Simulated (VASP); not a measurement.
Set up this calculation in VASP 6.6.1, as the native input.

```yaml
Task: single point
Functional: PBEsol
Potentials_or_basis: VASP PAW PBE potentials, release 64 (Sc_sv, Pt)
Cutoff: 520 eV
k_mesh: 14 × 14 × 14
Occupations: gaussian, width 0.1 eV
Spin: no spin polarisation
Dipole_correction: no
Further_INCAR_settings: ALGO = Fast; EDIFF = 1e-07; NBANDS = 18
```

The structure of ScPt lies in POSCAR:

```
ScPt
1.0
    3.2700000000      0.0000000000      0.0000000000
    0.0000000000      3.2700000000      0.0000000000
    0.0000000000      0.0000000000      3.2700000000
Sc Pt
1 1
Direct
    0.5000000000      0.5000000000      0.5000000000
    0.0000000000      0.0000000000      0.0000000000
```

These files were run (other wordings do the same):

INCAR

```
PREC     = Accurate       # precision mode
ENCUT    = 520            # plane-wave cutoff, eV
EDIFF    = 1E-7           # SCF threshold, eV
ISMEAR   = 0              # smearing method
SIGMA    = 0.1            # smearing width, eV
LREAL    = False          # projectors in reciprocal space
LASPH    = True           # aspherical terms in the spheres
NELM     = 80             # most SCF steps
ALGO     = Fast           # electronic algorithm
ISIF     = 2              # what is computed and relaxed
LWAVE    = False          # write WAVECAR
LCHARG   = False          # write CHGCAR
GGA      = PS             # functional
NBANDS   = 18             # bands
```

KPOINTS

```
Automatic mesh
0
Gamma
  14 14 14
```

Potentials or basis: VASP PAW PBE potentials, release 64 (Sc_sv, Pt).

Command:

```console
$ cat potpaw_PBE.64/Sc_sv/POTCAR potpaw_PBE.64/Pt/POTCAR > POTCAR
$ mpirun -np 1 vasp_std > vasp.out
```

Results of the run:

* Pressure: -1.2 GPa
* Band gap on the k mesh: zero (an odd number of electrons rules out a gap without spin polarisation)

Caveat: the PAW data sets were made with another functional, which shifts forces and pressure a little; spin-orbit coupling is left out, which moves the levels of the heavy elements.

Run time: 42 s on 1 thread of Intel(R) Xeon(R) Platinum 8259CL CPU @ 2.50GHz (Skylake/Cascade Lake), with other jobs on the host, peak memory 0.2 GiB.
